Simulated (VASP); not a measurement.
# TiMo17S35 (a cell with a defect) in VASP: notebook

The runs below take TiMo17S35 (a cell with a defect) through single point, with PBE, LDA.

Everything below comes from runs of VASP 6.6.1. Logs are shortened: lines on timing, memory, paths and dates and some standing lists are left out, and cuts for length are marked.

## 1. The cell of the first run

The cell holds a defect, 53 atoms: a = 9.367 Å, b = 9.367 Å, c = 12.083 Å, α = 90.00°, β = 90.00°, γ = 120.00°.

## 2. Single point, PBE

Contents of INCAR:

```
SYSTEM = TiMo17S35
PREC = Accurate
ENCUT = 400
EDIFF = 1E-6
ISMEAR = 0
SIGMA = 0.01
LREAL = Auto
LASPH = .True.
NELM = 120
ALGO = Normal
ISIF = 2
LWAVE = .False.
LCHARG = .False.
GGA = PE
NBANDS = 262
GGA_COMPAT = .False.
```

Contents of KPOINTS:

```
Automatic mesh
0
Gamma
  1 1 1
  0.25 0.25 0.25
```

Contents of POSCAR:

```
TiMo17S35
1.0
    9.3669867973      0.0000000815      0.0000000000
   -4.6834934673      8.1120484815      0.0000000000
    0.0000000000      0.0000000000     12.0827026900
Mo S Ti
17 35 1
Direct
    0.2216764508      0.1118769055      0.2498418542
    0.1070067724      0.2178082309      0.7517815558
    0.2218227002      0.4451298759      0.2499117214
    0.1071530594      0.5523995307      0.7524757944
    0.2216386536      0.7782262990      0.2499109213
    0.1108935360      0.8880984505      0.7482484586
    0.5548159116      0.1117456652      0.2498396409
    0.4416419170      0.2200407138      0.7515900319
    0.5550180781      0.4452441291      0.2500145269
    0.5548924694      0.7783081031      0.2502216909
    0.4433444476      0.8867783711      0.7522354309
    0.8883057437      0.1119089797      0.2501585239
    0.7808596838      0.2230585703      0.7496395245
    0.8884100371      0.4450293088      0.2502576812
    0.7786442545      0.5528027772      0.7473289080
    0.8884478978      0.7784240401      0.2507295257
    0.7775690617      0.8910102243      0.7471638687
    0.2203612645      0.1157154187      0.6191077855
    0.1114265522      0.2229665172      0.3806989595
    0.2197684772      0.1092974799      0.8813059009
    0.1110888761      0.2227717508      0.1192696668
    0.1113600688      0.5556374126      0.3808579256
    0.2228157762      0.4436609054      0.8702725824
    0.1110024031      0.5551911397      0.1190299844
    0.2202270382      0.7702222490      0.6205510380
    0.1116217895      0.8893913196      0.3810171541
    0.2197963277      0.7770459512      0.8808498519
    0.1105194294      0.8885074601      0.1196122318
    0.5532143498      0.1097842156      0.6210950658
    0.4442102984      0.2224540233      0.3806466249
    0.5570123396      0.1117720498      0.8802273664
    0.4443358151      0.2227157267      0.1191512698
    0.5494069199      0.4432956455      0.6213136722
    0.4439156111      0.5554473198      0.3809415463
    0.5613452296      0.4444446719      0.8829287741
    0.4443181087      0.5559038726      0.1192253217
    0.5475104196      0.7709085401      0.6216771724
    0.4442444255      0.8891025379      0.3808087112
    0.5628306710      0.7827516517      0.8815297997
    0.4443027562      0.8886986736      0.1192044397
    0.8929728362      0.1168315940      0.6178471051
    0.7772820457      0.2222248740      0.3809441554
    0.8898351909      0.1093037938      0.8809154712
    0.7778867670      0.2226535414      0.1194155147
    0.8921707749      0.4420113608      0.6174284222
    0.7773911268      0.5554155513      0.3812371327
    0.8894144221      0.4466521606      0.8803866468
    0.7780752383      0.5562381772      0.1197846366
    0.8872308465      0.7765591158      0.6176715817
    0.7775255890      0.8893155444      0.3812067887
    0.8880773949      0.7769639450      0.8762788913
    0.7778106104      0.8886919219      0.1199197689
    0.4540130604      0.5569129666      0.7590076771
```

Potentials or basis: VASP PAW PBE potentials, release 64 (Mo_sv, S, Ti_sv).

On the command line:

```sh
cat potpaw_PBE.64/Mo_sv/POTCAR potpaw_PBE.64/S/POTCAR potpaw_PBE.64/Ti_sv/POTCAR > POTCAR
mpirun -np 1 vasp_std > vasp.out
```

OUTCAR:

```text
SYSTEM = TiMo17S35
   PREC = Accurate
   ENCUT = 400
   EDIFF = 1E-6
   ISMEAR = 0
   LREAL = Auto
   LASPH = .True.
   NELM = 120
   ISIF = 2
   GGA = PE

 ion  position               nearest neighbor table
   1  0.222  0.112  0.250-  21 2.39  19 2.39  32 2.40  30 2.40  28 2.40  26 2.40   3 3.12   7 3.12
                            16 3.12   9 3.12  12 3.12   5 3.13
   2  0.107  0.218  0.752-  23 2.33  43 2.35  18 2.37  41 2.37  20 2.38  17 3.07  13 3.08   6 3.11
                             8 3.12   4 3.13
   3  0.222  0.445  0.250-  24 2.39  22 2.39  19 2.40  21 2.40  36 2.40  34 2.40  10 3.12   9 3.12
                             1 3.12   5 3.12  14 3.12  12 3.12
   4  0.107  0.552  0.752-  23 2.31  47 2.35  25 2.38  45 2.39  27 2.39  13 3.07  15 3.08   6 3.13
                             2 3.13  11 3.14
   5  0.222  0.778  0.250-  28 2.39  26 2.39  40 2.40  38 2.40  22 2.40  24 2.40   3 3.12  14 3.12
                            10 3.12  16 3.12   7 3.12   1 3.13
   6  0.111  0.888  0.748-  51 2.38  27 2.40  25 2.40  49 2.40  20 2.41  18 2.42   8 3.10   2 3.11
                            11 3.12  15 3.13   4 3.13  17 3.14
   7  0.555  0.112  0.250-  32 2.39  30 2.39  44 2.40  40 2.40  42 2.40  38 2.40   1 3.12   5 3.12
                             9 3.12  12 3.12  14 3.12  10 3.12
   8  0.442  0.220  0.752-  20 2.39  31 2.39  29 2.39  33 2.40  18 2.41  35 2.42  53 3.10   6 3.10
                             2 3.12  11 3.13  15 3.14  13 3.16
   9  0.555  0.445  0.250-  36 2.39  34 2.39  48 2.40  30 2.40  32 2.40  46 2.40  10 3.12   3 3.12
[... 50 lines left out ...]
  51  0.888  0.777  0.876-   6 2.38  15 2.39  17 2.40
  52  0.778  0.889  0.120-  16 2.39  10 2.40  12 2.40
  53  0.454  0.557  0.759-  23 2.31  35 2.33  39 2.36  33 2.38  37 2.40  15 3.06  17 3.08   8 3.10
                            11 3.14

  LATTYP: Found a hexagonal cell.
 ALAT       =     9.3669867973
 C/A-ratio  =     1.2899241721

  Lattice vectors:

 A1 = (   9.3669867973,   0.0000000815,   0.0000000000)
 A2 = (  -4.6834934673,   8.1120484815,   0.0000000000)
 A3 = (   0.0000000000,   0.0000000000,  12.0827026900)

Analysis of symmetry for initial positions (statically):
=====================================================================
 Subroutine PRICEL returns:
 Original cell was already a primitive cell.

 Routine SETGRP: Setting up the symmetry group for a
 hexagonal supercell.

 Subroutine GETGRP returns: Found  1 space group operations
 (whereof  1 operations were pure point group operations)
 out of a pool of 24 trial point group operations.

The static configuration has the point symmetry C_1 .

Analysis of symmetry for dynamics (positions and initial velocities):
[... 204 lines left out ...]
   PSTRESS=    0.0 pullay stress
   NELECT =     460.0000    total number of electrons
   NUPDOWN=      -1.0000    fix difference up-down
   EMIN   =  10.00;   EMAX   =-10.00  energy-range for DOS
   EFERMI =   0.00;   METHOD = LEGACY
   ISMEAR =     0;   SIGMA  =   0.01  broadening in eV -4-tet -1-fermi 0-gaus
   EFERMI_NEDOS =   21; number of points for ismear=-14 and -15
   IALGO  =     38    algorithm
   IMIX   =      4    mixing-type and parameters
     AMIX     =   0.40;   BMIX     =  1.00
     AMIX_MAG =   1.60;   BMIX_MAG =  1.00
  volume/ion in A,a.u.               =      17.32       116.90
  Fermi-wavevector in a.u.,A,eV,Ry     =   1.300257  2.457130 23.002945  1.690669
  Thomas-Fermi vector in A             =   2.431468
   LORBIT       =      0    0 simple, 1 ext, 2 COOP (PROOUT), +10 PAW based schemes
   GGA     = PE    functional components
   LHFCALC =     F    Hartree Fock is set to
   AEXX    =    0.0000 exact exchange contribution
   IVDW    =     0    specifies the selected vdW correction
   LEPSILON=     F    determine dielectric tensor
   LRPA    =     F    only Hartree local field effects (RPA)
 non-spin polarized calculation
 Gauss-broadening in eV      SIGMA  =   0.01
  energy-cutoff  :      400.00
  volume of cell :      918.11
 maximum number of plane-waves:     16670
 NGX is ok and might be reduce to    64
   NGX = 31   NGY = 31   NGZ = 39

 number of electron     460.0000058 magnetization

 Free energy of the ion-electron system (eV)
  ---------------------------------------------------
  ext. energy  EPLUGINS =         0.00000000
  ---------------------------------------------------
  free energy    TOTEN  =      -382.03306004 eV

  energy without entropy =     -382.03306004  energy(sigma->0) =     -382.03306004

 E-fermi :   7.5174     XC(G=0): -10.9808

 val. band max:        7.3404917240   @ k =   0.2500   0.5000   0.2500
 cond. band min:       7.5881074031   @ k =   0.2500   0.5000   0.2500
 fundamental gap:      0.2476156790
 Fermi energy:         7.5174313108

 k-point     1 :       0.2500    0.2500    0.2500
  band No.  band energies     occupation
      1     -53.6792      2.00000
      2     -53.6697      2.00000
      3     -53.6672      2.00000
      4     -53.6493      2.00000
      5     -53.6463      2.00000
      6     -53.6421      2.00000
[... 1459 lines left out ...]
    241       9.5322      0.00000
    242       9.5489      0.00000
 [bands above 242 left out]

------------------------ aborting loop because EDIFF is reached ----------------------------------------

  FORCE on cell =-STRESS in cart. coord.  units (eV):
  Direction    XX          YY          ZZ          XY          YZ          ZX
  --------------------------------------------------------------------------------------
  -------------------------------------------------------------------------------------
  Total       34.6915358     33.7017234     19.2727881     -1.0615174     -0.0081872      0.3816289
  in kB       60.5396035     58.8122989     33.6326115     -1.8524359     -0.0142873      0.6659740
  external PRESSURE =      50.9948380 kB  Pullay stress =       0.0000000 kB

 VOLUME and BASIS-vectors are now :
 -----------------------------------------------------------------------------
  energy-cutoff  :      400.00
  volume of cell :      918.11
      direct lattice vectors                 reciprocal lattice vectors
     9.366986797  0.000000081  0.000000000     0.106757917  0.061636713  0.000000000
    -4.683493467  8.112048482  0.000000000    -0.000000001  0.123273424  0.000000000
     0.000000000  0.000000000 12.082702690     0.000000000  0.000000000  0.082762940

 POSITION                                       TOTAL-FORCE (eV/Angst)
 -----------------------------------------------------------------------------------
      1.55247      0.90755      3.01876         0.136657     -0.090628      0.008339
     -0.01777      1.76687      9.08355        -0.072268      0.122776      0.097896
     -0.00695      3.61092      3.01961         0.119837     -0.059476      0.014051
     -1.58346      4.48109      9.09194        -0.193583      0.154774     -0.079985
     -1.56873      6.31301      3.01960         0.140346     -0.080248      0.003886
     -3.12067      7.20430      9.04086        -0.089304      0.079666      0.077982
[... 45 lines left out ...]
      3.12356      7.20911      1.44895        -0.064525      0.045914      0.007145
      1.64444      4.51771      9.17086        -0.182567      0.195519     -0.006810
 -----------------------------------------------------------------------------------
    total drift:                               -0.000849      0.001734      0.001212

  FREE ENERGIE OF THE ION-ELECTRON SYSTEM (eV)
  ---------------------------------------------------
  free  energy   TOTEN  =      -382.0330600443 eV

  energy  without entropy=     -382.0330600443  energy(sigma->0) =     -382.03306004
```

It took 45 min on 1 thread of Intel Xeon Platinum 8375C at 2.90GHz (Ice Lake), shared host; peak memory 1.1 GiB.

Results:

```
Free energy            : -382.0331 eV
Pressure               : 5.1 GPa
Largest force          : 0.281 eV/Å
Band gap on the k mesh : 0.25 eV
```

Forces on the atoms (eV/Å):
```
Mo   0.137 -0.091  0.008
Mo  -0.072  0.123  0.098
Mo   0.120 -0.059  0.014
Mo  -0.194  0.155 -0.080
Mo   0.140 -0.080  0.004
Mo  -0.089  0.080  0.078
Mo   0.142 -0.082 -0.012
Mo  -0.048  0.112  0.036
Mo   0.122 -0.083  0.012
Mo   0.131 -0.069 -0.007
Mo  -0.266  0.083 -0.032
Mo   0.146 -0.083 -0.005
Mo  -0.101  0.052  0.021
Mo   0.123 -0.066 -0.017
Mo  -0.133 -0.044  0.015
Mo   0.127 -0.072 -0.013
Mo   0.038  0.011 -0.004
S    0.064 -0.003  0.015
S   -0.071  0.024 -0.009
S    0.067 -0.135 -0.049
S   -0.073  0.042 -0.017
S   -0.061  0.030 -0.026
S    0.081 -0.055 -0.056
S   -0.064  0.047  0.030
S    0.107 -0.047 -0.050
S   -0.068  0.031 -0.002
S    0.071 -0.044 -0.010
S   -0.081  0.055  0.020
S    0.089 -0.054  0.012
S   -0.064  0.036 -0.004
S    0.033 -0.045 -0.001
S   -0.071  0.038  0.017
S    0.052 -0.117  0.019
S   -0.061  0.039 -0.011
S    0.162 -0.025 -0.089
S   -0.055  0.030  0.017
S    0.086 -0.019  0.003
S   -0.069  0.031 -0.014
S   -0.023 -0.076  0.071
S   -0.063  0.036  0.018
S    0.010 -0.082 -0.074
S   -0.057  0.039 -0.009
S    0.008 -0.020 -0.033
S   -0.058  0.031  0.017
S    0.084  0.023  0.054
S   -0.054  0.038 -0.013
S    0.094 -0.050  0.038
S   -0.066  0.041  0.021
S    0.027 -0.011  0.001
S   -0.062  0.032  0.000
S    0.011  0.014 -0.004
S   -0.065  0.046  0.007
Ti  -0.183  0.196 -0.007
```

## 3. Single point, LDA

Contents of INCAR:

```
PREC     = Accurate       # precision mode
ENCUT    = 400            # plane-wave cutoff, eV
EDIFF    = 1E-6           # SCF threshold, eV
ISMEAR   = -1             # smearing method
SIGMA    = 0.01           # smearing width, eV
LREAL    = Auto         
LASPH    = T              # aspherical terms in the spheres
NELM     = 120            # most SCF steps
ALGO     = Normal         # electronic algorithm
ISIF     = 2              # what is computed and relaxed
LWAVE    = F              # write WAVECAR
LCHARG   = F              # write CHGCAR
NBANDS   = 262            # bands
GGA_COMPAT= F
```

KPOINTS is that of step 2.

POSCAR: that of step 2 with these lines changed.

```diff
@@ -2,5 +2,5 @@
 1.0
-    9.3669867973      0.0000000815      0.0000000000
-   -4.6834934673      8.1120484815      0.0000000000
-    0.0000000000      0.0000000000     12.0827026900
+    9.3669867963      0.0000000847      0.0000000000
+   -4.6834934715      8.1120484801      0.0000000000
+    0.0000000000      0.0000000000     12.0827026882
 Mo S Ti
```

Potentials or basis: VASP PAW LDA potentials, release 64 (Mo_sv, S, Ti_sv).

On the command line:

```sh
cat potpaw_LDA.64/Mo_sv/POTCAR potpaw_LDA.64/S/POTCAR potpaw_LDA.64/Ti_sv/POTCAR > POTCAR
mpirun -np 1 vasp_std > vasp.out
```

It took 40 min on 1 thread of Intel Xeon Platinum 8375C at 2.90GHz (Ice Lake), shared host; peak memory 0.88 GiB.

It converged, with:

* Free energy: -429.5695 eV
* Pressure: -2.6 GPa
* Largest force: 0.491 eV/Å
* Band gap on the k mesh: 0.24 eV

Forces in eV/Å, atoms in the order of the input:
```
Mo   0.131 -0.090  0.000
Mo  -0.084  0.017  0.269
Mo   0.117 -0.060  0.008
Mo  -0.287  0.195  0.099
Mo   0.135 -0.078 -0.005
Mo  -0.088  0.077  0.096
Mo   0.139 -0.080 -0.019
Mo  -0.040  0.129  0.035
Mo   0.121 -0.081  0.005
Mo   0.131 -0.067 -0.015
Mo  -0.241  0.077 -0.031
Mo   0.146 -0.083 -0.013
Mo  -0.081  0.059  0.025
Mo   0.121 -0.064 -0.025
Mo  -0.125 -0.061  0.048
Mo   0.126 -0.070 -0.022
Mo   0.021  0.023  0.038
S    0.077 -0.043  0.390
S   -0.071 -0.006 -0.405
S    0.059 -0.135 -0.421
S   -0.071  0.041  0.348
S   -0.086  0.043 -0.422
S    0.078 -0.059 -0.462
S   -0.064  0.046  0.394
S    0.078 -0.012  0.326
S   -0.071  0.029 -0.357
S    0.063 -0.048 -0.382
S   -0.078  0.054  0.383
S    0.085 -0.052  0.373
S   -0.066  0.036 -0.359
S    0.027 -0.047 -0.369
S   -0.071  0.041  0.375
S    0.133 -0.116  0.393
S   -0.036  0.052 -0.412
S    0.164 -0.015 -0.463
S   -0.051  0.030  0.384
S    0.127  0.057  0.374
S   -0.068  0.028 -0.371
S   -0.010 -0.069 -0.307
S   -0.061  0.032  0.378
S   -0.006 -0.111  0.305
S   -0.052  0.041 -0.359
S    0.014 -0.025 -0.414
S   -0.055  0.031  0.380
S    0.046  0.022  0.429
S   -0.051  0.041 -0.366
S    0.090 -0.042 -0.347
S   -0.067  0.038  0.380
S    0.026 -0.011  0.356
S   -0.057  0.032 -0.354
S    0.006  0.010 -0.372
S   -0.067  0.043  0.367
Ti  -0.160  0.203  0.112
```

Stress tensor (GPa, compression positive):
```
-1.64 -0.17  0.05
-0.17 -1.79 -0.01
 0.05 -0.01 -4.41
```

Levels at points of the mesh, in eV from the valence-band top:
```tsv
k point	band 226	band 227	band 228	band 229	band 230	band 231	band 232	band 233	band 234	band 235
(0.25, 0.25, 0.25)	-0.47	-0.33	-0.23	-0.11	-0.02	0.26	1.19	1.50	1.59	1.62
```
